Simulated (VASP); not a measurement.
# SbPd (P6_3/mmc) in VASP: a series of runs

Runs on SbPd. Level: PBEsol. Tasks: single point.

Everything below comes from runs of VASP 6.6.1. Logs are shortened: lines on timing, memory, paths and dates and some standing lists are left out, and cuts for length are marked.

## Step 1: The cell of the first run

It takes space group P6_3/mmc (No. 194, hexagonal). Conventional cell: a = 4.047 Å, b = 4.047 Å, c = 5.517 Å, α = 90.00°, β = 90.00°, γ = 120.00°. Sb (site symmetry -6m2) has 6 Pd at 2.71 Å and 6 Sb at 3.61 Å within 3.7 Å. Pd (site symmetry -3m) has 6 Sb at 2.71 Å and 2 Pd at 2.76 Å within 3.6 Å.

## Step 2: Single point, PBEsol

Input file INCAR:

```
SYSTEM = SbPd
PREC     = Accurate       ! precision mode
ENCUT    = 520            ! plane-wave cutoff, eV
EDIFF    = 1E-6           ! SCF threshold, eV
ISMEAR   = -1             ! smearing method
SIGMA    = 0.08           ! smearing width, eV
LREAL    = .False.        ! projectors in reciprocal space
LASPH    = .True.         ! aspherical terms in the spheres
NELM     = 100            ! most SCF steps
ALGO     = Normal         ! electronic algorithm
ISIF     = 2              ! what is computed and relaxed
LWAVE    = .False.        ! write WAVECAR
LCHARG   = .True.         ! write CHGCAR
GGA      = PS             ! functional
LELF     = .True.         ! ELF
LVHAR    = .True.       
NBANDS   = 23             ! bands
```

Input file KPOINTS:

```
regular mesh
0
Gamma
  12 12 8
  0 0 0
```

Input file POSCAR:

```
SbPd
1.0
    4.0471108077      0.0000000000      0.0000000000
   -2.0235554038      3.5049007714      0.0000000000
    0.0000000000      0.0000000000      5.5166197879
Sb Pd
2 2
Direct
    0.3333333333      0.6666666667      0.2500000000
    0.6666666667      0.3333333333      0.7500000000
    0.0000000000      0.0000000000      0.0000000000
    0.0000000000      0.0000000000      0.5000000000
```

Potentials or basis: VASP PAW PBE potentials, release 64 (Sb, Pd).

On the command line:

```sh
cat potpaw_PBE.64/Sb/POTCAR potpaw_PBE.64/Pd/POTCAR > POTCAR
mpirun -np 1 vasp_std > vasp.out
```

OUTCAR:

```text
SYSTEM = SbPd
   PREC = Accurate
   ENCUT = 520
   EDIFF = 1E-6
   ISMEAR = -1
   LREAL = .False.
   LASPH = .True.
   NELM = 100
   ISIF = 2
   GGA = PS

 ion  position               nearest neighbor table
   1  0.333  0.667  0.250-   3 2.71   4 2.71   3 2.71   4 2.71   3 2.71   4 2.71   2 3.61   2 3.61
                             2 3.61   2 3.61   2 3.61   2 3.61
   2  0.667  0.333  0.750-   3 2.71   4 2.71   3 2.71   4 2.71   3 2.71   4 2.71   1 3.61   1 3.61
                             1 3.61   1 3.61   1 3.61   1 3.61
   3  0.000  0.000  0.000-   1 2.71   2 2.71   1 2.71   2 2.71   2 2.71   1 2.71   4 2.76   4 2.76

   4  0.000  0.000  0.500-   1 2.71   2 2.71   1 2.71   2 2.71   2 2.71   1 2.71   3 2.76   3 2.76

  LATTYP: Found a hexagonal cell.
 ALAT       =     4.0471108077
 C/A-ratio  =     1.3631007526

  Lattice vectors:

 A1 = (   4.0471108077,   0.0000000000,   0.0000000000)
 A2 = (  -2.0235554038,   3.5049007714,   0.0000000000)
 A3 = (   0.0000000000,   0.0000000000,   5.5166197879)

Analysis of symmetry for initial positions (statically):
=====================================================================
 Subroutine PRICEL returns:
 Original cell was already a primitive cell.

 Routine SETGRP: Setting up the symmetry group for a
 hexagonal supercell.

 Subroutine GETGRP returns: Found 24 space group operations
 (whereof 12 operations were pure point group operations)
 out of a pool of 24 trial point group operations.

The static configuration has the point symmetry D_3d.
 The point group associated with its full space group is D_6h.

Analysis of symmetry for dynamics (positions and initial velocities):
=====================================================================
 Subroutine PRICEL returns:
 Original cell was already a primitive cell.

 Routine SETGRP: Setting up the symmetry group for a
 hexagonal supercell.

 Subroutine GETGRP returns: Found 24 space group operations
 (whereof 12 operations were pure point group operations)
 out of a pool of 24 trial point group operations.

The dynamic configuration has the point symmetry D_3d.
 The point group associated with its full space group is D_6h.

 Subroutine INISYM returns: Found 24 space group operations
 (whereof 12 operations are pure point group operations),
 and found     1 'primitive' translations

----------------------------------------------------------------------------------------

                                     Primitive cell

  volume of cell :      78.2517

  direct lattice vectors                    reciprocal lattice vectors
     4.047110808  0.000000000  0.000000000     0.247089849  0.142657391  0.000000000
    -2.023555404  3.504900771  0.000000000     0.000000000  0.285314782  0.000000000
     0.000000000  0.000000000  5.516619788     0.000000000  0.000000000  0.181270423

  length of vectors
     4.047110808  4.047110808  5.516619788     0.285314782  0.285314782  0.181270423

  position of ions in fractional coordinates (direct lattice)
     0.333333333  0.666666667  0.250000000
     0.666666667  0.333333333  0.750000000
     0.000000000  0.000000000  0.000000000
     0.000000000  0.000000000  0.500000000

  ion indices of the primitive-cell ions
   primitive index   ion index
                 1           1
                 2           2
                 3           3
                 4           4

----------------------------------------------------------------------------------------

 KPOINTS: regular mesh

Automatic generation of k-mesh.
 Grid dimensions read from file:
 generate k-points for:   12   12    8

 Generating k-lattice:

  Cartesian coordinates                     Fractional coordinates (reciprocal lattice)
     0.020590821  0.011888116  0.000000000     0.083333333  0.000000000  0.000000000
     0.000000000  0.023776232  0.000000000     0.000000000  0.083333333  0.000000000
     0.000000000  0.000000000  0.022658803     0.000000000  0.000000000  0.125000000

  Length of vectors
     0.023776232  0.023776232  0.022658803

  Shift w.r.t. Gamma in fractional coordinates (k-lattice)
     0.000000000  0.000000000  0.000000000

 Subroutine IBZKPT returns following result:
 ===========================================

 Found     95 irreducible k-points:

 Following reciprocal coordinates:
            Coordinates               Weight
  0.000000  0.000000  0.000000      1.000000
  0.083333  0.000000  0.000000      6.000000
  0.166667  0.000000  0.000000      6.000000
  0.250000  0.000000  0.000000      6.000000
  0.333333 -0.000000  0.000000      6.000000
  0.416667  0.000000  0.000000      6.000000
[... 16 lines left out ...]
  0.250000  0.000000  0.125000     12.000000
  0.333333 -0.000000  0.125000     12.000000
 [... further k-points ...]
   k-points           NKPTS =     95   k-points in BZ     NKDIM =     95   number of bands    NBANDS=     23
   number of dos      NEDOS =    301   number of ions     NIONS =      4
   total plane-waves  NPLWV =  37800
   dimension x,y,z NGX =    30 NGY =   30 NGZ =   42
   dimension x,y,z NGXF=    60 NGYF=   60 NGZF=   84
   ions per type =               2   2
   NGX,Y,Z   is equivalent  to a cutoff of  12.32, 12.32, 12.66 a.u.
   NGXF,Y,Z  is equivalent  to a cutoff of  24.65, 24.65, 25.31 a.u.
 SYSTEM =  SbPd
   PREC   = accura    normal or accurate (medium, high low for compatibility)
   ISTART =      0    job   : 0-new  1-cont  2-samecut
   ICHARG =      2    charge: 1-file 2-atom 10-const
   ISPIN  =      1    spin polarized calculation?
   LNONCOLLINEAR =      F non collinear calculations
   LSORBIT =      F    spin-orbit coupling
   LASPH  =      T    aspherical Exc in radial PAW
   ENCUT  =  520.0 eV  38.22 Ry    6.18 a.u.   7.52  7.52 10.26*2*pi/ulx,y,z
   NELM   =    100;   NELMIN=  2; NELMDL= -5     # of ELM steps
   EDIFF  = 0.1E-05   stopping-criterion for ELM
   LREAL  =      F    real-space projection
   EDIFFG = 0.1E-04   stopping-criterion for IOM
   NSW    =      0    number of steps for IOM
   IBRION =     -1    ionic relax: 0-MD 1-quasi-New 2-CG
   NFREE  =      0    steps in history (QN), initial steepest desc. (CG)
   ISIF   =      2    stress and relaxation
   ISYM   =      2    0-nonsym 1-usesym 2-fastsym
   POTIM  = 0.5000    time-step for ionic-motion
   TEBEG  =    0.0;   TEEND  =   0.0 temperature during run
   PSTRESS=    0.0 pullay stress
   NELECT =      30.0000    total number of electrons
   NUPDOWN=      -1.0000    fix difference up-down
   EMIN   =  10.00;   EMAX   =-10.00  energy-range for DOS
   EFERMI =   0.00;   METHOD = LEGACY
   ISMEAR =    -1;   SIGMA  =   0.08  broadening in eV -4-tet -1-fermi 0-gaus
   EFERMI_NEDOS =   21; number of points for ismear=-14 and -15
   IALGO  =     38    algorithm
   IMIX   =      4    mixing-type and parameters
     AMIX     =   0.40;   BMIX     =  1.00
     AMIX_MAG =   1.60;   BMIX_MAG =  1.00
  volume/ion in A,a.u.               =      19.56       132.02
  Fermi-wavevector in a.u.,A,eV,Ry     =   1.189280  2.247413 19.243888  1.414386
  Thomas-Fermi vector in A             =   2.325390
   LORBIT       =      0    0 simple, 1 ext, 2 COOP (PROOUT), +10 PAW based schemes
   GGA     = PS    functional components
   LHFCALC =     F    Hartree Fock is set to
   AEXX    =    0.0000 exact exchange contribution
   IVDW    =     0    specifies the selected vdW correction
   LEPSILON=     F    determine dielectric tensor
   LRPA    =     F    only Hartree local field effects (RPA)
 non-spin polarized calculation
  energy-cutoff  :      520.00
  volume of cell :       78.25
 maximum number of plane-waves:      2127
   NGX = 15   NGY = 15   NGZ = 21

 number of electron      30.0000008 magnetization

 Free energy of the ion-electron system (eV)
  ---------------------------------------------------
  ext. energy  EPLUGINS =         0.00000000
  ---------------------------------------------------
  free energy    TOTEN  =       -22.89218903 eV

  energy without entropy =      -22.85662226  energy(sigma->0) =      -22.87440565

 E-fermi :   9.9368     XC(G=0): -11.6280

 val. band max:        9.9362012938   @ k =   0.3333   0.0833   0.5000
 cond. band min:       9.9486737783   @ k =   0.4167   0.1667   0.0000
 fundamental gap:      0.0124724845
 Fermi energy:         9.9368491119

 k-point     1 :       0.0000    0.0000    0.0000
  band No.  band energies     occupation
      1      -2.4889      2.00000
      2       1.0846      2.00000
      3       3.5199      2.00000
      4       4.4257      2.00000
      5       4.4257      2.00000
      6       4.8797      2.00000
[... 15 lines left out ...]
     22      15.8362      0.00000
     23      18.5732      0.00000

 k-point     2 :       0.0833    0.0000    0.0000
  band No.  band energies     occupation
      1      -2.4062      2.00000
      2       1.0233      2.00000
      3       3.6182      2.00000
      4       4.4498      2.00000
      5       4.5373      2.00000
      6       4.8708      2.00000
[... 15 lines left out ...]
     22      16.2716      0.00000
     23      17.7904      0.00000

 k-point     3 :       0.1667    0.0000    0.0000
  band No.  band energies     occupation
      1      -2.1625      2.00000
      2       0.8650      2.00000
      3       3.9053      2.00000
      4       4.5083      2.00000
      5       4.8106      2.00000
      6       4.8436      2.00000
[... 15 lines left out ...]
     22      17.0287      0.00000
     23      17.2148      0.00000
[... 495 lines left out ...]
 k-point    23 :       0.2500    0.0000    0.1250
  band No.  band energies     occupation
      1      -1.7055      2.00000
      2       0.5232      2.00000
      3       4.2094      2.00000
      4       4.6155      2.00000
      5       4.7186      2.00000
      6       5.1979      2.00000
[... 15 lines left out ...]
     22      17.1080      0.00000
     23      17.4581      0.00000

 k-point    24 :       0.3333   -0.0000    0.1250
  band No.  band energies     occupation
      1      -1.2115      2.00000
      2       0.3651      2.00000
      3       4.1191      2.00000
      4       4.6206      2.00000
      5       4.6296      2.00000
      6       5.1067      2.00000
[... 15 lines left out ...]
     22      17.0183      0.00000
     23      18.4780      0.00000

 [... further k-points ...]
[... 5 lines left out ...]
  --------------------------------------------------------------------------------------
  -------------------------------------------------------------------------------------
  Total        1.8851695      1.8851695      1.8768367      0.0000000      0.0000000      0.0000000
  in kB       38.5982044     38.5982044     38.4275942      0.0000000      0.0000000      0.0000000
  external PRESSURE =      38.5413343 kB  Pullay stress =       0.0000000 kB

 VOLUME and BASIS-vectors are now :
 -----------------------------------------------------------------------------
  energy-cutoff  :      520.00
  volume of cell :       78.25
      direct lattice vectors                 reciprocal lattice vectors
     4.047110808  0.000000000  0.000000000     0.247089849  0.142657391  0.000000000
    -2.023555404  3.504900771  0.000000000     0.000000000  0.285314782  0.000000000
     0.000000000  0.000000000  5.516619788     0.000000000  0.000000000  0.181270423

 POSITION                                       TOTAL-FORCE (eV/Angst)
 -----------------------------------------------------------------------------------
     -0.00000      2.33660      1.37915        -0.000000      0.000000      0.000000
      2.02356      1.16830      4.13746         0.000000     -0.000000      0.000000
      0.00000      0.00000      0.00000         0.000000      0.000000      0.000000
      0.00000      0.00000      2.75831         0.000000      0.000000      0.000000
 -----------------------------------------------------------------------------------
    total drift:                               -0.000000      0.000000     -0.000000

  FREE ENERGIE OF THE ION-ELECTRON SYSTEM (eV)
  ---------------------------------------------------
  free  energy   TOTEN  =       -22.8921890343 eV

  energy  without entropy=      -22.8566222598  energy(sigma->0) =      -22.87440565
```

Run time: 1.9 min. Hardware: 1 thread of Oxide Virtual Turin-like, shared host; peak memory 0.26 GiB.

What came out:

```yaml
Free_energy: -22.8922 eV
Pressure: 3.9 GPa
Band_gap_on_the_k_mesh: zero (bands 15 and 16 overlap by 4.23 eV)
```

Caveat: the cell stands under pressure; the PAW data sets were made with another functional, which shifts forces and pressure a little; spin-orbit coupling is left out, which moves the levels of the heavy elements.

(Part 1 of 2 ends here.)

The gap in the log of VASP goes by the Fermi energy; the results here count the filled bands.